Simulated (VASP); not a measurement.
# TcPt3 (I4/mmm) in VASP: single point with PBEsol

Aim: the single point of TcPt3 with PBEsol.

Program: VASP 6.6.1. These are calculated values, not measurements. Logs are shortened: lines on timing, memory, paths and dates and some standing lists are left out, and cuts for length are marked.

## 1. The cell of the first run

The structure is tetragonal, space group I4/mmm (No. 139). Conventional cell: a = 3.878 Å, b = 3.878 Å, c = 7.937 Å, α = 90.00°, β = 90.00°, γ = 90.00°. Tc (site symmetry 4/mmm) has 12 Pt at 2.74 to 2.77 Å within 3.6 Å. Pt (site symmetry -4m2) has 8 Pt at 2.74 to 2.77 Å and 4 Tc at 2.77 Å within 3.6 Å. Within 3.6 Å of Pt (site symmetry 4/mmm) lie 4 Tc at 2.74 Å and 8 Pt at 2.77 Å.

## 2. Single point, PBEsol

INCAR reads:

```
ALGO     = Normal         # electronic algorithm
EDIFF    = 1E-6           # SCF threshold, eV
ENCUT    = 520            # plane-wave cutoff, eV
GGA      = PS             # functional
ISIF     = 2              # what is computed and relaxed
ISMEAR   = 1              # smearing method
LASPH    = T              # aspherical terms in the spheres
LCHARG   = T              # write CHGCAR
LELF     = T              # ELF
LREAL    = F              # projectors in reciprocal space
LVHAR    = T            
LWAVE    = F              # write WAVECAR
NBANDS   = 30             # bands
NELM     = 80             # most SCF steps
PREC     = Accurate       # precision mode
SIGMA    = 0.1            # smearing width, eV
```

KPOINTS reads:

```
k-points
0
Gamma
  8 8 8
```

POSCAR reads:

```
TcPt3
1.0
   -1.9387880000      1.9387880000      3.9682870000
    1.9387880000     -1.9387880000      3.9682870000
    1.9387880000      1.9387880000     -3.9682870000
Tc Pt
1 3
Direct
    0.0000000000      0.0000000000      0.0000000000
    0.7500000000      0.2500000000      0.5000000000
    0.2500000000      0.7500000000      0.5000000000
    0.5000000000      0.5000000000      0.0000000000
```

Potentials or basis: VASP PAW PBE potentials, release 64 (Tc_pv, Pt).

Run with:

```sh
cat potpaw_PBE.64/Tc_pv/POTCAR potpaw_PBE.64/Pt/POTCAR > POTCAR
mpirun -np 1 vasp_std > vasp.out
```

OUTCAR:

```text
EDIFF = 1E-6
   ENCUT = 520
   GGA = PS
   ISIF = 2
   ISMEAR = 1
   LASPH = T
   LREAL = F
   NELM = 80
   PREC = Accurate

 ion  position               nearest neighbor table
   1  0.000  0.000  0.000-   4 2.74   4 2.74   4 2.74   4 2.74   3 2.77   2 2.77   3 2.77   2 2.77
                             2 2.77   2 2.77   3 2.77   3 2.77
   2  0.750  0.250  0.500-   3 2.74   3 2.74   3 2.74   3 2.74   4 2.77   1 2.77   4 2.77   1 2.77
                             4 2.77   4 2.77   1 2.77   1 2.77
   3  0.250  0.750  0.500-   2 2.74   2 2.74   2 2.74   2 2.74   4 2.77   1 2.77   4 2.77   1 2.77
                             1 2.77   1 2.77   4 2.77   4 2.77
   4  0.500  0.500  0.000-   1 2.74   1 2.74   1 2.74   1 2.74   3 2.77   2 2.77   3 2.77   2 2.77
                             3 2.77   3 2.77   2 2.77   2 2.77

  LATTYP: Found a body centered tetragonal cell.
 ALAT       =     3.8775760000
 C/A-ratio  =     2.0467874775

  Lattice vectors:

 A1 = (  -1.9387880000,   1.9387880000,   3.9682870000)
 A2 = (   1.9387880000,  -1.9387880000,   3.9682870000)
 A3 = (   1.9387880000,   1.9387880000,  -3.9682870000)

Analysis of symmetry for initial positions (statically):
=====================================================================
 Subroutine PRICEL returns:
 Original cell was already a primitive cell.

 Routine SETGRP: Setting up the symmetry group for a
 body centered tetragonal supercell.

 Subroutine GETGRP returns: Found 16 space group operations
 (whereof 16 operations were pure point group operations)
 out of a pool of 16 trial point group operations.

The static configuration has the point symmetry D_4h.

Analysis of symmetry for dynamics (positions and initial velocities):
=====================================================================
 Subroutine PRICEL returns:
 Original cell was already a primitive cell.

 Routine SETGRP: Setting up the symmetry group for a
 body centered tetragonal supercell.

 Subroutine GETGRP returns: Found 16 space group operations
 (whereof 16 operations were pure point group operations)
 out of a pool of 16 trial point group operations.

The dynamic configuration has the point symmetry D_4h.

 Subroutine INISYM returns: Found 16 space group operations
 (whereof 16 operations are pure point group operations),
 and found     1 'primitive' translations

----------------------------------------------------------------------------------------

                                     Primitive cell

  volume of cell :      59.6656

  direct lattice vectors                    reciprocal lattice vectors
    -1.938788000  1.938788000  3.968287000     0.000000000  0.257893075  0.125998951
     1.938788000 -1.938788000  3.968287000     0.257893075  0.000000000  0.125998951
     1.938788000  1.938788000 -3.968287000     0.257893075  0.257893075  0.000000000

  length of vectors
     4.823390875  4.823390875  4.823390875     0.287027131  0.287027131  0.364715885

  position of ions in fractional coordinates (direct lattice)
     0.000000000  0.000000000  0.000000000
     0.750000000  0.250000000  0.500000000
     0.250000000  0.750000000  0.500000000
     0.500000000  0.500000000  0.000000000

  ion indices of the primitive-cell ions
   primitive index   ion index
                 1           1
                 2           2
                 3           3
                 4           4

----------------------------------------------------------------------------------------

 KPOINTS: k-points

Automatic generation of k-mesh.
 Grid dimensions read from file:
 generate k-points for:    8    8    8

 Generating k-lattice:

  Cartesian coordinates                     Fractional coordinates (reciprocal lattice)
     0.000000000  0.032236634  0.015749869     0.125000000  0.000000000  0.000000000
     0.032236634  0.000000000  0.015749869     0.000000000  0.125000000  0.000000000
     0.032236634  0.032236634  0.000000000     0.000000000  0.000000000  0.125000000

  Length of vectors
     0.035878391  0.035878391  0.045589486

  Shift w.r.t. Gamma in fractional coordinates (k-lattice)
     0.000000000  0.000000000  0.000000000

 Subroutine IBZKPT returns following result:
 ===========================================

 Found     59 irreducible k-points:

 Following reciprocal coordinates:
            Coordinates               Weight
  0.000000  0.000000  0.000000      1.000000
  0.125000 -0.000000  0.000000      8.000000
  0.250000 -0.000000  0.000000      8.000000
  0.375000 -0.000000  0.000000      8.000000
  0.500000 -0.000000  0.000000      4.000000
  0.125000  0.125000  0.000000      8.000000
[... 16 lines left out ...]
  0.250000  0.125000  0.125000     16.000000
  0.375000  0.125000  0.125000      8.000000
 [... further k-points ...]
   k-points           NKPTS =     59   k-points in BZ     NKDIM =     59   number of bands    NBANDS=     30
   number of dos      NEDOS =    301   number of ions     NIONS =      4
   total plane-waves  NPLWV =  46656
   dimension x,y,z NGX =    36 NGY =   36 NGZ =   36
   dimension x,y,z NGXF=    72 NGYF=   72 NGZF=   72
   ions per type =               1   3
   NGX,Y,Z   is equivalent  to a cutoff of  12.41, 12.41, 12.41 a.u.
   NGXF,Y,Z  is equivalent  to a cutoff of  24.82, 24.82, 24.82 a.u.
 SYSTEM =  unknown system
   PREC   = accura    normal or accurate (medium, high low for compatibility)
   ISTART =      0    job   : 0-new  1-cont  2-samecut
   ICHARG =      2    charge: 1-file 2-atom 10-const
   ISPIN  =      1    spin polarized calculation?
   LNONCOLLINEAR =      F non collinear calculations
   LSORBIT =      F    spin-orbit coupling
   LASPH  =      T    aspherical Exc in radial PAW
   ENCUT  =  520.0 eV  38.22 Ry    6.18 a.u.   8.97  8.97  8.97*2*pi/ulx,y,z
   NELM   =     80;   NELMIN=  2; NELMDL= -5     # of ELM steps
   EDIFF  = 0.1E-05   stopping-criterion for ELM
   LREAL  =      F    real-space projection
   EDIFFG = 0.1E-04   stopping-criterion for IOM
   NSW    =      0    number of steps for IOM
   IBRION =     -1    ionic relax: 0-MD 1-quasi-New 2-CG
   NFREE  =      0    steps in history (QN), initial steepest desc. (CG)
   ISIF   =      2    stress and relaxation
   ISYM   =      2    0-nonsym 1-usesym 2-fastsym
   POTIM  = 0.5000    time-step for ionic-motion
   TEBEG  =    0.0;   TEEND  =   0.0 temperature during run
   PSTRESS=    0.0 pullay stress
   NELECT =      43.0000    total number of electrons
   NUPDOWN=      -1.0000    fix difference up-down
   EMIN   =  10.00;   EMAX   =-10.00  energy-range for DOS
   EFERMI =   0.00;   METHOD = LEGACY
   ISMEAR =     1;   SIGMA  =   0.10  broadening in eV -4-tet -1-fermi 0-gaus
   EFERMI_NEDOS =   21; number of points for ismear=-14 and -15
   IALGO  =     38    algorithm
   IMIX   =      4    mixing-type and parameters
     AMIX     =   0.40;   BMIX     =  1.00
     AMIX_MAG =   1.60;   BMIX_MAG =  1.00
  volume/ion in A,a.u.               =      14.92       100.66
  Fermi-wavevector in a.u.,A,eV,Ry     =   1.467765  2.773673 29.311479  2.154333
  Thomas-Fermi vector in A             =   2.583343
   LORBIT       =      0    0 simple, 1 ext, 2 COOP (PROOUT), +10 PAW based schemes
   GGA     = PS    functional components
   LHFCALC =     F    Hartree Fock is set to
   AEXX    =    0.0000 exact exchange contribution
   IVDW    =     0    specifies the selected vdW correction
   LEPSILON=     F    determine dielectric tensor
   LRPA    =     F    only Hartree local field effects (RPA)
 non-spin polarized calculation
 Methfessel and Paxton  Order N= 1 SIGMA  =   0.10
  energy-cutoff  :      520.00
  volume of cell :       59.67
 maximum number of plane-waves:      1620
   NGX = 17   NGY = 17   NGZ = 17

 number of electron      42.9999995 magnetization

 Free energy of the ion-electron system (eV)
  ---------------------------------------------------
  ext. energy  EPLUGINS =         0.00000000
  ---------------------------------------------------
  free energy    TOTEN  =       -32.62686035 eV

  energy without entropy =      -32.62736612  energy(sigma->0) =      -32.62702894

 E-fermi :  11.7740     XC(G=0): -13.7011

 val. band max:       11.7716924469   @ k =  -0.3750  -0.3750   0.3750
 cond. band min:      11.7784083050   @ k =  -0.1250  -0.3750   0.1250
 fundamental gap:      0.0067158582
 Fermi energy:        11.7739590867

 k-point     1 :       0.0000    0.0000    0.0000
  band No.  band energies     occupation
      1     -27.6194      2.00000
      2     -27.5657      2.00000
      3     -27.5657      2.00000
      4       1.6855      2.00000
      5       4.5676      2.00000
      6       4.9933      2.00000
[... 22 lines left out ...]
     29      20.0203      0.00000
     30      20.3766      0.00000

 k-point     2 :       0.1250   -0.0000    0.0000
  band No.  band energies     occupation
      1     -27.6197      2.00000
      2     -27.5685      2.00000
      3     -27.5661      2.00000
      4       1.9497      2.00000
      5       4.7505      2.00000
      6       5.1520      2.00000
[... 22 lines left out ...]
     29      20.5577      0.00000
     30      21.1834      0.00000

 k-point     3 :       0.2500   -0.0000    0.0000
  band No.  band energies     occupation
      1     -27.6203      2.00000
      2     -27.5752      2.00000
      3     -27.5673      2.00000
      4       2.6965      2.00000
      5       5.2619      2.00000
      6       5.6118      2.00000
[... 22 lines left out ...]
     29      20.8893      0.00000
     30      21.5841      0.00000

 k-point     4 :       0.3750   -0.0000    0.0000
  band No.  band energies     occupation
      1     -27.6210      2.00000
      2     -27.5819      2.00000
      3     -27.5684      2.00000
      4       3.7713      2.00000
      5       5.8515      2.00000
      6       5.8669      2.00000
[... 616 lines left out ...]
     29      18.0273      0.00000
     30      19.9193      0.00000

 k-point    23 :       0.2500    0.1250    0.1250
  band No.  band energies     occupation
      1     -27.6205      2.00000
      2     -27.5801      2.00000
      3     -27.5727      2.00000
      4       4.0945      2.00000
      5       5.2138      2.00000
      6       5.4493      2.00000
[... 22 lines left out ...]
     29      18.4868      0.00000
     30      20.7639      0.00000

 k-point    24 :       0.3750    0.1250    0.1250
  band No.  band energies     occupation
      1     -27.6206      2.00000
      2     -27.5812      2.00000
      3     -27.5733      2.00000
      4       4.5812      2.00000
      5       4.9261      2.00000
      6       5.5668      2.00000
[... 22 lines left out ...]
     29      18.5824      0.00000
     30      22.3372      0.00000

 [... further k-points ...]

------------------------ aborting loop because EDIFF is reached ----------------------------------------

  FORCE on cell =-STRESS in cart. coord.  units (eV):
  Direction    XX          YY          ZZ          XY          YZ          ZX
  --------------------------------------------------------------------------------------
  -------------------------------------------------------------------------------------
  Total       -2.1154742     -2.1154742     -2.2869294      0.0000000      0.0000000      0.0000000
  in kB      -56.8060522    -56.8060522    -61.4100756      0.0000000      0.0000000      0.0000000
  external PRESSURE =     -58.3407266 kB  Pullay stress =       0.0000000 kB

 VOLUME and BASIS-vectors are now :
 -----------------------------------------------------------------------------
  energy-cutoff  :      520.00
  volume of cell :       59.67
      direct lattice vectors                 reciprocal lattice vectors
    -1.938788000  1.938788000  3.968287000     0.000000000  0.257893075  0.125998951
     1.938788000 -1.938788000  3.968287000     0.257893075  0.000000000  0.125998951
     1.938788000  1.938788000 -3.968287000     0.257893075  0.257893075  0.000000000

 POSITION                                       TOTAL-FORCE (eV/Angst)
 -----------------------------------------------------------------------------------
      0.00000      0.00000      0.00000        -0.000000     -0.000000     -0.000000
     -0.00000      1.93879      1.98414         0.000000      0.000000      0.000000
      1.93879     -0.00000      1.98414        -0.000000     -0.000000     -0.000000
      0.00000      0.00000      3.96829        -0.000000     -0.000000     -0.000000
 -----------------------------------------------------------------------------------
    total drift:                               -0.000000      0.000000      0.000000

  FREE ENERGIE OF THE ION-ELECTRON SYSTEM (eV)
  ---------------------------------------------------
  free  energy   TOTEN  =       -32.6268603513 eV

  energy  without entropy=      -32.6273661207  energy(sigma->0) =      -32.62702894
```

Wall time 63 s (1 thread of Intel Xeon Platinum 8559C (Emerald Rapids), shared host); peak memory 0.26 GiB.

What came out:

```yaml
Free_energy: -32.6269 eV
Pressure: -5.8 GPa
```

Stress tensor (GPa, compression positive):
```
-5.68  0.00  0.00
 0.00 -5.68  0.00
 0.00  0.00 -6.14
```

Caveat: the PAW data sets were made with another functional, which shifts forces and pressure a little; spin-orbit coupling is left out, which moves the levels of the heavy elements.
